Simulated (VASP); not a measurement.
# Sc4Hg11 (a cell with a defect) in VASP: notebook, part 2 of 2

VASP 6.6.1.

**3. Single point, PBE**

The input, INCAR:

```
SYSTEM = Sc4Hg11
PREC     = Accurate       ! precision mode
ENCUT    = 520            ! plane-wave cutoff, eV
EDIFF    = 1E-6           ! SCF threshold, eV
ISMEAR   = 0              ! smearing method
SIGMA    = 0.1            ! smearing width, eV
LREAL    = Auto         
LASPH    = .TRUE.         ! aspherical terms in the spheres
NELM     = 100            ! most SCF steps
ALGO     = Fast           ! electronic algorithm
ISIF     = 2              ! what is computed and relaxed
LWAVE    = .FALSE.        ! write WAVECAR
LCHARG   = .TRUE.         ! write CHGCAR
GGA      = PE             ! functional
LELF     = .TRUE.         ! ELF
LVHAR    = .TRUE.       
NBANDS   = 101            ! bands
```

The input, KPOINTS:

```
Automatic mesh
0
G
  3 3 2
  0 0 0
```

The input, POSCAR:

```
Sc4Hg11
1.0
    6.3245860000      0.0000000000      0.0000000000
   -3.1622930000      5.4772560000      0.0000000000
    0.0000000000      0.0000000000      9.4575840000
Hg Sc
11 4
Direct
    1.2650249531      1.1126198958      0.1247602982
    0.1606107322      0.8123514767      0.3749624640
    0.1677863146      0.3378753887      0.3752200351
    0.8169743402      0.2014928643      0.1247595580
    0.6842434589      0.8302942203      0.3573225466
    0.8275066860      0.6602756928      0.6247582892
    0.1605981775      0.8123434435      0.8745595070
    0.3352991465      0.1608884084      0.6247605097
    0.1677966654      0.3378764841      0.8743009843
    0.8217670306      0.1639355546      0.6247599810
    0.6842408950      0.8303007930      0.8921939261
    0.3348505434      0.6660062995      0.1247598752
    0.6499524294      0.3382956721      0.3666165693
    0.3495059124      0.6646848349      0.6247602982
    0.6499568453      0.3382978630      0.8829023353
```

Potentials or basis: VASP PAW PBE potentials, release 64 (Hg, Sc_sv).

Started as:

```
$ cat potpaw_PBE.64/Hg/POTCAR potpaw_PBE.64/Sc_sv/POTCAR > POTCAR
$ mpirun -np 1 vasp_std > vasp.out
```

OUTCAR:

```text
SYSTEM = Sc4Hg11
   PREC = Accurate
   ENCUT = 520
   EDIFF = 1E-6
   ISMEAR = 0
   LREAL = Auto
   LASPH = .TRUE.
   NELM = 100
   ISIF = 2
   GGA = PE

 ion  position               nearest neighbor table
   1  0.265  0.113  0.125-   2 2.90   7 2.90   9 2.98   3 2.98  12 3.07  13 3.12  15 3.12   4 3.15
                             4 3.25  12 3.30   5 3.87  11 3.87
   2  0.161  0.812  0.375-   1 2.90  12 2.95   6 2.99  14 3.00   3 3.02   8 3.04   5 3.08  13 3.12
                            13 3.22   5 3.26   3 3.30
[... 1277 lines left out ...]
     6.324586000  0.000000000  0.000000000     0.158113116  0.091286586  0.000000000
    -3.162293000  5.477256000  0.000000000     0.000000000  0.182573172  0.000000000
     0.000000000  0.000000000  9.457584000     0.000000000  0.000000000  0.105735249

 POSITION                                       TOTAL-FORCE (eV/Angst)
 -----------------------------------------------------------------------------------
      1.32004      0.61685      1.17993         0.293710      0.344014     -0.000574
     -1.55310      4.44946      3.54624        -0.072702     -0.017541     -0.072345
     -0.00728      1.85063      3.54868        -0.044860      0.000299      0.064989
      4.52985      1.10363      1.17992         0.061516     -0.023250     -0.000049
      1.70192      4.54773      3.37941        -0.005910     -0.042160     -0.009175
      3.14565      3.61650      5.90870        -0.012138     -0.022282     -0.000244
     -1.55315      4.44941      8.27122        -0.072267     -0.017063      0.072429
      1.61185      0.88123      5.90873        -0.014727     -0.045089     -0.000187
     -0.00722      1.85064      8.26878        -0.044725      0.000328     -0.064802
      4.67892      0.89792      5.90872        -0.036391     -0.040545      0.001414
      1.70189      4.54777      8.43800        -0.004145     -0.040028      0.008692
      0.01168      3.64789      1.17993         0.003968     -0.028866     -0.000368
      3.04089      1.85293      3.46731         0.003964     -0.040129     -0.012909
      0.10855      3.64065      5.90872        -0.058395      0.013255      0.000122
      3.04091      1.85294      8.35012         0.003102     -0.040945      0.013008
 -----------------------------------------------------------------------------------
    total drift:                               -0.004545     -0.000207      0.002181

  FREE ENERGIE OF THE ION-ELECTRON SYSTEM (eV)
  ---------------------------------------------------
  free  energy   TOTEN  =       -29.7329110192 eV

  energy  without entropy=      -29.6779856032  energy(sigma->0) =      -29.70544831
```

Wall time 26 min (1 thread of AMD EPYC 7R43 (Zen 3), shared host); peak memory 0.47 GiB.

Results:

```yaml
Free_energy: -29.7329 eV
Pressure: 3.9 GPa
Largest_force: 0.452 eV/Å
Band_gap_on_the_k_mesh: none (metal or under the smearing width)
```

Forces in eV/Å, atoms in the order of the input:
```
Hg   0.294  0.344 -0.001
Hg  -0.073 -0.018 -0.072
Hg  -0.045  0.000  0.065
Hg   0.062 -0.023  0.000
Hg  -0.006 -0.042 -0.009
Hg  -0.012 -0.022  0.000
Hg  -0.072 -0.017  0.072
Hg  -0.015 -0.045  0.000
Hg  -0.045  0.000 -0.065
Hg  -0.036 -0.041  0.001
Hg  -0.004 -0.040  0.009
Sc   0.004 -0.029  0.000
Sc   0.004 -0.040 -0.013
Sc  -0.058  0.013  0.000
Sc   0.003 -0.041  0.013
```

Caveat: the k mesh is coarse (spacing up to 0.38 Å⁻¹), so the values aren't converged.

**4. Single point, PBE**

The input, INCAR:

```
PREC = Accurate
ENCUT = 520
EDIFF = 1E-6
ISMEAR = 0
SIGMA = 0.1
LREAL = Auto
LASPH = T
NELM = 100
ALGO = Fast
ISIF = 2
LWAVE = F
LCHARG = F
GGA = PE
NBANDS = 101
```

The input, KPOINTS:

```
Automatic mesh
0
Gamma
  3 3 2
```

The input, POSCAR:

```
Sc4Hg11
1.0
    6.3245860000      0.0000000000      0.0000000000
   -3.1622930000      5.4772560000      0.0000000000
    0.0000000000      0.0000000000      9.4575840000
Hg Sc
11 4
Direct
    1.3476493962      1.1876848553      0.1247599810
    0.1502543836      0.8248551830      0.3606724508
    0.1690994499      0.3405237951      0.3797588264
    0.8378106200      0.1875557761      0.1247599810
    0.6723991430      0.8247452739      0.3607012108
    0.8305904018      0.6632514529      0.6247579720
    0.1501877162      0.8248265190      0.8888558642
    0.3367217528      0.1581784748      0.6247675939
    0.1691327376      0.3405533720      0.8697698059
    0.8192005478      0.1581363004      0.6247651620
    0.6723738879      0.8248285273      0.8887852331
    0.3321742673      0.6664539689      0.1247596638
    0.6686342598      0.3394624973      0.3698955251
    0.3339285401      0.6700453658      0.6247542713
    0.6686373169      0.3394904310      0.8796314154
```

Started as:

```
$ cat potpaw_PBE.64/Hg/POTCAR potpaw_PBE.64/Sc_sv/POTCAR > POTCAR
$ mpirun -np 1 vasp_std > vasp.out
```

It took 6.4 min on 1 thread of Intel Xeon 6975P-C (Granite Rapids), shared host; peak memory 0.52 GiB.

The run converged. Its results:

```yaml
Free_energy: -29.8867 eV
Pressure: 3.8 GPa
Largest_force: 0.017 eV/Å
Band_gap_on_the_k_mesh: none (metal or under the smearing width)
```

Forces on the atoms (eV/Å):
```
Hg   0.006  0.006  0.000
Hg   0.012 -0.008 -0.008
Hg   0.001  0.001  0.000
Hg  -0.007  0.007 -0.001
Hg  -0.012 -0.007 -0.009
Hg   0.001 -0.006  0.000
Hg   0.012 -0.008  0.007
Hg   0.008 -0.003  0.001
Hg   0.000  0.002  0.001
Hg  -0.008 -0.004 -0.001
Hg  -0.012 -0.007  0.008
Sc  -0.001  0.010  0.000
Sc  -0.001  0.008  0.000
Sc   0.000 -0.001  0.001
Sc   0.000  0.010  0.000
```

Stress tensor (GPa, compression positive):
```
3.35 0.00 0.00
0.00 3.23 0.00
0.00 0.00 4.92
```

Levels at points of the mesh, in eV from the Fermi level:
| k point | band 86 | band 87 | band 88 | band 89 | band 90 | band 91 |
| --- | --- | --- | --- | --- | --- | --- |
| (0.00, 0.00, 0.00) | -1.19 | -1.15 | -0.80 | -0.62 | -0.58 | -0.06 |
| (0.00, 0.00, 0.50) | -1.28 | -0.92 | -0.23 | -0.05 | 0.01 | 0.07 |

Caveat: the k mesh is coarse (spacing up to 0.38 Å⁻¹), so the values aren't converged. The run has no spin-orbit coupling, so splittings on Hg are missing.
